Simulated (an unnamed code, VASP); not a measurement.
# Al37N36 (start site: Al_i (6-fold void)) in two plane-wave programs, part 2 of 2

Aim: how closely do two programs agree when they are given the same cell, functional and k mesh? Of the first pair: The structure shown is the start of the unnamed-code relaxation below; VASP solves that cell, so the two are compared at the walk's first step.

VASP 6.6.1 and the unnamed code.

So far. Step 3 (VASP: single point, r2SCAN, start cell, pair 1): The run ends at a pressure of 3.84 GPa, with forces up to 6.7 eV/Å.

### Step 4. Side by side

Known differences besides the potentials themselves: VASP keeps PBE cores, the unnamed code makes them for the functional; fixed occupations in the unnamed code, narrow Gaussian smearing in VASP; the cutoff is 500 eV in the unnamed code and 580 eV in VASP (PREC = Accurate, projectors in real space). Total energies have different zeros and are not compared.

Forces on 8 of the 73 atoms, those with the largest forces and the largest differences (eV/Å; atoms numbered as in POSCAR):

```
atom         unnamed x, y, z            VASP x, y, z
Al14     0.610, 0.116, 0.130     0.616, 0.130, 0.105
Al17  -0.100, -3.907, -3.045  -0.091, -3.920, -3.035
Al18   -3.177, -1.825, 0.952   -3.174, -1.827, 0.946
Al21   -4.116, 2.341, -4.660   -4.115, 2.346, -4.656
Al30    3.263, -1.091, 3.191    3.259, -1.077, 3.199
Al33    3.814, 1.745, -4.878    3.809, 1.730, -4.879
Al34     0.082, 1.988, 2.098     0.085, 1.954, 2.082
Al37   -0.361, -0.741, 6.565   -0.359, -0.741, 6.607
```

The forces differ by 9.3 meV/Å r.m.s., which is 0.8 % of the r.m.s. force of 1.186 eV/Å (both taken over all components). The cell carries a charge of +1 e against a uniform background, so its pressure also hangs on how the neutralising background is counted, and in a defect's cell a gap may be the spacing between its levels.

### Step 5. The unnamed code: relaxation, r2SCAN

This run makes the geometry at which the two programs are then compared.

The structure compared here is the end of the unnamed-code relaxation.

This is the run of step 2 again, met here at its other cell.

### Step 6. VASP: single point, r2SCAN, relaxed atoms in a fixed cell, pair 2

The same cell, functional and mesh now go to VASP, with its own data sets.

Contents of INCAR:

```
SYSTEM = Al37N36
PREC = Accurate
ENCUT = 580
EDIFF = 1E-06
NELM = 120
ISMEAR = 0
SIGMA = 0.01
LREAL = Auto
ALGO = Normal
METAGGA = R2SCAN
LASPH = .TRUE.
NELECT = 290
NBANDS = 200
LORBIT = 11
LWAVE = .FALSE.
LCHARG = .FALSE.
ISIF = 2
ISYM = 0
GGA_COMPAT = .FALSE.
EFERMI = MIDGAP
LMIXTAU = .TRUE.
NCORE = 2
```

Contents of POSCAR:

```
Al37N36
1.0
    9.3200881890      0.0000000970      0.0000000000
   -4.6600441785      8.0714330887      0.0000000000
    0.0000000000      0.0000000000      9.9571207000
Al N
37 36
Direct
    0.2267594792      0.1165996599      0.2478864246
    0.1102350874      0.2204104448      0.4976907801
    0.2205859210      0.1094777575      0.7499122141
    0.1094783040      0.2210694293      0.0004734568
    0.2218424170      0.4444054797      0.2451278722
    0.1106083237      0.5547121938      0.4956552242
    0.2110407331      0.4389452132      0.7531413248
    0.1106607325      0.5550072237      0.0020546423
    0.2224500826      0.7784242073      0.2477869018
    0.1115662915      0.8889325457      0.4968195869
    0.2217568041      0.7769733110      0.7476089156
    0.1139526324      0.8910681876      0.9994334341
    0.5565400129      0.1165716044      0.2478566179
    0.4440606331      0.2214688702      0.5053254990
    0.5556055726      0.1094404878      0.7498991698
    0.4434997186      0.2204122101      0.9940323145
    0.5666519827      0.4654519786      0.1906876075
    0.4190804501      0.5445859902      0.5277672444
    0.5544289641      0.4422199387      0.7448354039
    0.4357652872      0.5568639155      0.9796005688
    0.5523205380      0.7734970712      0.2301246561
    0.4438495248      0.8886519857      0.4965890730
    0.5555678924      0.7833394653      0.7525582997
    0.4434992095      0.8910806841      0.9994418137
    0.8889528220      0.1111508017      0.2469603435
    0.7767068818      0.2205166975      0.4974240780
    0.8896926943      0.1128934207      0.7508701602
    0.7781797573      0.2210633904      0.0004660724
    0.8895216258      0.4446181412      0.2450686944
    0.7921161376      0.5451062328      0.5275869935
    0.8944585056      0.4388456409      0.7529035825
    0.7879930527      0.5571902281      0.9791904102
    0.8877363748      0.7735194570      0.2303645980
    0.7843464722      0.9019043408      0.5091428684
    0.8943533867      0.7834886463      0.7524363129
    0.7791963863      0.8920020440      0.9950431531
    0.6498768492      0.6335592595      0.3835747981
    0.2233252329      0.1120468456      0.4393936580
    0.1105976174      0.2217822889      0.1906055671
    0.2210626885      0.1115514767      0.9393961017
    0.1100945822      0.2203964466      0.6875542942
    0.2203739361      0.4423219138      0.4389614712
    0.1118513609      0.5562811288      0.1921229957
    0.2113183068      0.4387395267      0.9371029665
    0.1112511654      0.5552810012      0.6852857021
    0.2215331623      0.7771121238      0.4383993865
    0.1148398708      0.8929055483      0.1902418527
    0.2215522837      0.7772454334      0.9387375632
    0.1112839008      0.8885549787      0.6866618357
    0.5546859562      0.1118899031      0.4391476502
    0.4486289025      0.2300157453      0.1862093157
    0.5566750993      0.1115259290      0.9394252200
    0.4417743983      0.2162968337      0.6956933580
    0.5602891055      0.4545591041      0.4969455354
    0.4261906909      0.5561902696      0.1641702520
    0.5562244498      0.4462378091      0.9412260548
    0.4368940762      0.5568606954      0.7098572852
    0.5563098773      0.7665697458      0.4430702268
    0.4450835490      0.8927697418      0.1903796375
    0.5569200816      0.7844375429      0.9390678210
    0.4442915590      0.8885320136      0.6864568361
    0.8887123842      0.1113361464      0.4383508910
    0.7783554591      0.2218446351      0.1906495095
    0.8891621593      0.1122831151      0.9386942480
    0.7773376117      0.2203342788      0.6872202799
    0.8880767278      0.4426065865      0.4388860032
    0.7981864781      0.5569780734      0.1636504092
    0.8934448203      0.4385957062      0.9368703204
    0.7871534275      0.5570154318      0.7098124445
    0.8765604621      0.7670016371      0.4437664740
    0.7803823259      0.8937488196      0.1836484441
    0.8934929466      0.7846442640      0.9388737434
    0.7781039119      0.8893906970      0.6934666398
```

Contents of KPOINTS:

```
Points of the shifted mesh
1
Reciprocal
 0.2500000000  0.2500000000  0.2500000000 1
```

PAW data sets: Al and N (PBE family, release 64).

On the command line:

```bash
$ mpirun -np 8 vasp_std
```

Numbers of over 12 decimals in the logs are rounded to 6 here.

The log of the run:

```text
[banner, memory and clock lines left out]
running    8 mpi-ranks, on    1 nodes
[...]
[... a notice as in an earlier step ...]

 LDA part: xc-table for (None), standard interpolation
 POSCAR, INCAR and KPOINTS ok, starting setup
[...]
entering main loop
       N       E                     dE             d eps       ncg     rms          rms(c)
DAV:   1     0.115586357435E+04    0.11559E+04   -0.14900E+05   400   0.149E+03
DAV:   2    -0.708916965628E+03   -0.18648E+04   -0.17865E+04   496   0.300E+02
DAV:   3    -0.853418235176E+03   -0.14450E+03   -0.14332E+03   496   0.898E+01
DAV:   4    -0.855672581414E+03   -0.22543E+01   -0.22473E+01   480   0.118E+01
DAV:   5    -0.855714839313E+03   -0.42258E-01   -0.42222E-01   480   0.152E+00BRMIX: very serious problems
 the old and the new charge density differ
 old charge density:   291.00000 new  290.00000
    0.537E+01
DAV:   6    -0.727103496444E+03    0.12861E+03   -0.28764E+02   464   0.328E+01    0.240E+01
DAV:   7    -0.700930990084E+03    0.26173E+02   -0.14460E+01   464   0.104E+01    0.136E+01
DAV:   8    -0.726807496132E+03   -0.25877E+02   -0.97979E+00   416   0.982E+00    0.778E+00
DAV:   9    -0.692976785669E+03    0.33831E+02   -0.93175E+00   416   0.828E+00    0.203E+00
[...]
DAV:  21    -0.700394429111E+03    0.29236E-04   -0.13122E-05   432   0.129E-02    0.281E-02
DAV:  22    -0.700394498928E+03   -0.69817E-04   -0.31274E-05   416   0.242E-02    0.196E-02
DAV:  23    -0.700394498720E+03    0.20834E-06   -0.39962E-06   408   0.623E-03
   1 F= -.70039450E+03 E0= -.70039450E+03  d E =0.000000E+00
```

OUTCAR, selected parts (step 6):

```text
  FREE ENERGIE OF THE ION-ELECTRON SYSTEM (eV)
  ---------------------------------------------------
  free  energy   TOTEN  =      -700.3944987197 eV

  energy  without entropy=     -700.3944987197  energy(sigma->0) =     -700.39449872
```

The run ends at a pressure of 2.22 GPa, with forces up to 0.040 eV/Å.

### Step 7. Differences

Both answers:

| quantity | unnamed code | VASP | difference |
| --- | --- | --- | --- |
| gap on the k mesh (eV) | 2.279 | 2.280 | -0.001 |

The largest component of a force difference here is 25 meV/Å. A gap on the mesh is an upper bound, since the band edges may lie between its points. The cell carries a charge of +1 e against a uniform background, so its pressure also hangs on how the neutralising background is counted, and in a defect's cell a gap may be the spacing between its levels.

### Step 8. Summary of results

```json
{"r.m.s. force difference (single point, r2SCAN, start cell, pair 1)": "0.79 % of the r.m.s. force", "difference in gap on the k mesh (single point, r2SCAN, relaxed atoms in a fixed cell, pair 2)": "-0.0014 eV", "r.m.s. force difference (single point, r2SCAN, relaxed atoms in a fixed cell, pair 2)": "6.6 meV/Å"}
```

In words: The r.m.s. force difference is 6.6 meV/Å (single point, r2SCAN, relaxed atoms in a fixed cell, pair 2), within the 12 meV/Å picked in this series as the mark of a large difference. How closely two codes agree says nothing of how well the functional describes the real material.

[Lines on the potential files, build, host, timing and source positions are cut from VASP's logs without a mark.]

[Logs are printed without paths, hosts, clocks, repeated set-up lines and the standing remarks that a program may print on its own settings, such as how far it seeks lower states.]

[Hosts, paths, dates, database ids (printed as entryN), source tags and the programs' standing remarks are cut or masked in the printed files.]

[VASP runs that did not converge can be left out without a line of their own.]
